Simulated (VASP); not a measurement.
# Lattice of Bi2Pd (Urvantsevite), functional by functional, part 2 of 2

Which functional gives which lattice for Bi2Pd (Urvantsevite)? The starting structure is a measured crystal structure from the Crystallography Open Database.

VASP 6.6.1.

Results so far: PBEsol 24.10 Å³ an atom; LDA 23.55 Å³ an atom; PBE 25.49 Å³ an atom; PBEsol + D3(BJ) 22.76 Å³ an atom.

## (6) Relaxation with r2SCAN

Level of this step: r2SCAN; plane waves and PAW (Bi_d, Pd) (VASP).

r2SCAN adds the kinetic-energy density, costs more than a GGA and is run with LASPH.

INCAR reads:

```
SYSTEM = Bi2Pd
PREC = Accurate
ENCUT = 450
EDIFF = 1E-06
NELM = 100
ISMEAR = 1
SIGMA = 0.1
LREAL = .FALSE.
ALGO = Normal
METAGGA = R2SCAN
LASPH = .TRUE.
NBANDS = 26
LORBIT = 11
LWAVE = .FALSE.
LCHARG = .FALSE.
KPAR = 2
IBRION = 2
NSW = 50
ISIF = 3
EDIFFG = -0.01
```

POSCAR reads:

```
Bi2Pd
1.0
   -1.6810000000      1.6810000000      6.4915000000
    1.6810000000     -1.6810000000      6.4915000000
    1.6810000000      1.6810000000     -6.4915000000
Bi Pd
2 1
Direct
    0.6370000000      0.6370000000      0.0000000000
    0.3630000000      0.3630000000      0.0000000000
    0.0000000000      0.0000000000      0.0000000000
```

KPOINTS reads:

```
Automatic mesh
0
Gamma
12 12 12
0 0 0
```

PAW data sets: Bi_d and Pd (PBE family, release 64).

Run with:

```sh
mpirun -np 2 vasp_std
```

Log:

```text
[banner, memory and clock lines left out]
running    2 mpi-ranks, on    1 nodes
[...]
[... a notice as in an earlier step ...]

 LDA part: xc-table for (None), standard interpolation
 POSCAR, INCAR and KPOINTS ok, starting setup
[...]
entering main loop
       N       E                     dE             d eps       ncg     rms          rms(c)
DAV:   1     0.271968329534E+03    0.27197E+03   -0.19626E+04  8504   0.176E+03
DAV:   2    -0.114510124705E+03   -0.38648E+03   -0.37868E+03  8646   0.472E+02
DAV:   3    -0.149133373436E+03   -0.34623E+02   -0.34168E+02 10204   0.158E+02
DAV:   4    -0.150356027755E+03   -0.12227E+01   -0.12198E+01 10728   0.307E+01
[...]
DAV:  12    -0.140387776813E+03   -0.41856E-05   -0.53034E-05  9590   0.493E-02    0.146E-02
DAV:  13    -0.140387776753E+03    0.59736E-07   -0.13868E-05  9582   0.316E-02    0.394E-03
DAV:  14    -0.140387776351E+03    0.40216E-06   -0.22930E-06  6548   0.104E-02
   1 F= -.14038778E+03 E0= -.14038785E+03  d E =-.140388E+03
[...]
2 F= -.14039134E+03 E0= -.14039142E+03  d E =-.356171E-02
 trial-energy change:   -0.003562  1 .order   -0.003640   -0.023001    0.015722
 step:   0.5911(harm=  0.5940)  dis= 0.00300  next Energy=  -140.394558 (dE=-0.678E-02)
[...]
N       E                     dE             d eps       ncg     rms          rms(c)
DAV:   1    -0.140481986619E+03   -0.90650E-01   -0.21716E+00  9242   0.188E+01    0.179E+00
DAV:   2    -0.140413782125E+03    0.68204E-01   -0.37048E-01  9008   0.614E+00    0.865E-01
DAV:   3    -0.140397304959E+03    0.16477E-01   -0.62935E-02 10018   0.258E+00    0.333E-01
DAV:   4    -0.140394321910E+03    0.29830E-02   -0.17676E-02 11640   0.152E+00    0.633E-02
DAV:   5    -0.140394382456E+03   -0.60546E-04   -0.73129E-04  9454   0.225E-01    0.453E-02
DAV:   6    -0.140394464442E+03   -0.81986E-04   -0.25561E-04  9688   0.917E-02    0.130E-02
DAV:   7    -0.140394467462E+03   -0.30205E-05   -0.29303E-05 11414   0.625E-02    0.654E-03
DAV:   8    -0.140394466913E+03    0.54985E-06   -0.16657E-06  6772   0.124E-02
   3 F= -.14039447E+03 E0= -.14039454E+03  d E =-.669056E-02
[...]
N       E                     dE             d eps       ncg     rms          rms(c)
DAV:   1    -0.140391853768E+03    0.26137E-02   -0.12587E+00 10540   0.676E+00
```

Run time: 21 min. Hardware: 2 MPI ranks of Intel Xeon 6975P-C (Granite Rapids), shared host.

The run was stopped at its time limit, after 3 ionic steps.

## (7) Relaxation with r2SCAN + rVV10

rVV10 adds a nonlocal correlation energy for dispersion.

Changes to INCAR since step 6:

```diff
@@ -10,2 +10,6 @@
 METAGGA = R2SCAN
+LUSE_VDW = .TRUE.
+IVDW_NL = 2
+BPARAM = 11.95
+CPARAM = 0.0093
 LASPH = .TRUE.
```

POSCAR is that of step 6.

KPOINTS is that of step 6.

Run with:

```sh
mpirun -np 2 vasp_std
```

Log:

```text
[banner, memory and clock lines left out]
running    2 mpi-ranks, on    1 nodes
[...]
|                                                                             |
|               ----> ADVICE to this user running VASP <----                  |
|                                                                             |
|     You have switched on vdW-DFT.                                           |
|     This routine was written and supplied by Jiri Klimes. We recommend      |
|     that you carefully read and cite the following publications:            |
|       J. Klimes, D.R. Bowler, A. Michelides                                 |
|          J. Phys.: Cond Matt. 22 022201 (2010)                              |
|       J. Klimes, D.R. Bowler, A. Michelides                                 |
|          Phys. Rev. B. 83, 195131 (2011)                                    |
|     and references therein.                                                 |
|                                                                             |

[...]
Total rVV10 correction in eV:      1.0182694    46.2803317
DAV:   5    -0.139373475305E+03   -0.13261E-04   -0.20873E-04  9276   0.121E-01    0.242E-02
Total rVV10 correction in eV:      1.0183155    46.2803317
Total rVV10 correction in eV:      1.0183155    46.2803317
DAV:   6    -0.139373481982E+03   -0.66766E-05   -0.50534E-05 10492   0.534E-02    0.666E-03
Total rVV10 correction in eV:      1.0183958    46.2803317
Total rVV10 correction in eV:      1.0183958    46.2803317
DAV:   7    -0.139373485542E+03   -0.35602E-05   -0.10012E-05 10606   0.366E-02    0.320E-03
Total rVV10 correction in eV:      1.0184019    46.2803317
Total rVV10 correction in eV:      1.0184019    46.2803317
DAV:   8    -0.139373486093E+03   -0.55142E-06   -0.62369E-07  4590   0.109E-02
Total rVV10 correction in eV:      1.0184039    46.2803317
Total rVV10 correction in eV:      1.0184039    46.2803317
Total rVV10 correction in eV:      1.0184059    46.2803317
Total rVV10 correction in eV:      1.0184059    46.2803317
   2 F= -.13937349E+03 E0= -.13937355E+03  d E =-.123014E-02
 trial-energy change:   -0.001230  1 .order   -0.001239   -0.001944   -0.000535
 step:   1.4016(harm=  1.3797)  dis= 0.00670  next Energy=  -139.373593 (dE=-0.134E-02)
[...]
N       E                     dE             d eps       ncg     rms          rms(c)
```

The job ended after 18 min (2 MPI ranks).

The run was stopped at its time limit, after 2 ionic steps.

## (8) All runs side by side

| level | ended | volume (Å³/atom) | against the measured cell (%) | a (Å) | c (Å) | pressure left (GPa) | core minutes |
| --- | --- | --- | --- | --- | --- | --- | --- |
| PBEsol | converged | 24.102 | -1.46 | 3.3629 | 12.7876 | -0.03 | 18.3 |
| LDA | converged | 23.546 | -3.73 | 3.3377 | 12.6818 | -0.04 | 35.9 |
| PBE | converged | 25.488 | 4.21 | 3.4221 | 13.0586 | -0.02 | 32.3 |
| PBEsol + D3(BJ) | converged | 22.763 | -6.93 | 3.3149 | 12.4293 | 0.03 | 30.1 |
| r2SCAN | cut off by time | - | - | - | - | - | 42.0 |
| r2SCAN + rVV10 | cut off by time | - | - | - | - | - | 36.3 |

Core minutes are wall time times ranks, summed over the relaxations behind a row (those for a bulk modulus apart), on shared hosts.

## (9) Results

```
volume, PBEsol          : 24.10 Å³/atom
volume, LDA             : 23.55 Å³/atom
volume, PBE             : 25.49 Å³/atom
volume, PBEsol + D3(BJ) : 22.76 Å³/atom
```

Across 4 levels the volume of Bi2Pd (Urvantsevite) spans 12.0 %, from 22.76 Å³ an atom (PBEsol + D3(BJ)) to 25.49 Å³ (PBE). Against the measured volume of the starting structure, PBEsol comes nearest (-1.5 %) and PBEsol + D3(BJ) lies farthest (-6.9 %). The measured cell holds zero-point expansion and, unless it was taken cold, thermal expansion, which the runs lack, so small differences decide nothing. Adding D3(BJ) to PBEsol changes the volume by -5.6 %. Spin-orbit coupling is left out of all runs, which can matter with elements this heavy. All runs keep the symmetry of the start, so they can't find a distortion of lower symmetry. No result to use came from r2SCAN and r2SCAN + rVV10. Further runs on this material are not shown.

[Lines on the potential files, build, host, timing and source positions are cut from VASP's logs without a mark.]

[Logs are printed without paths, hosts, clocks, repeated set-up lines and the standing remarks that a program may print on its own settings, such as how far it seeks lower states.]

[Hosts, paths, dates, database ids (printed as entryN), source tags and the programs' standing remarks are cut or masked in the printed files.]
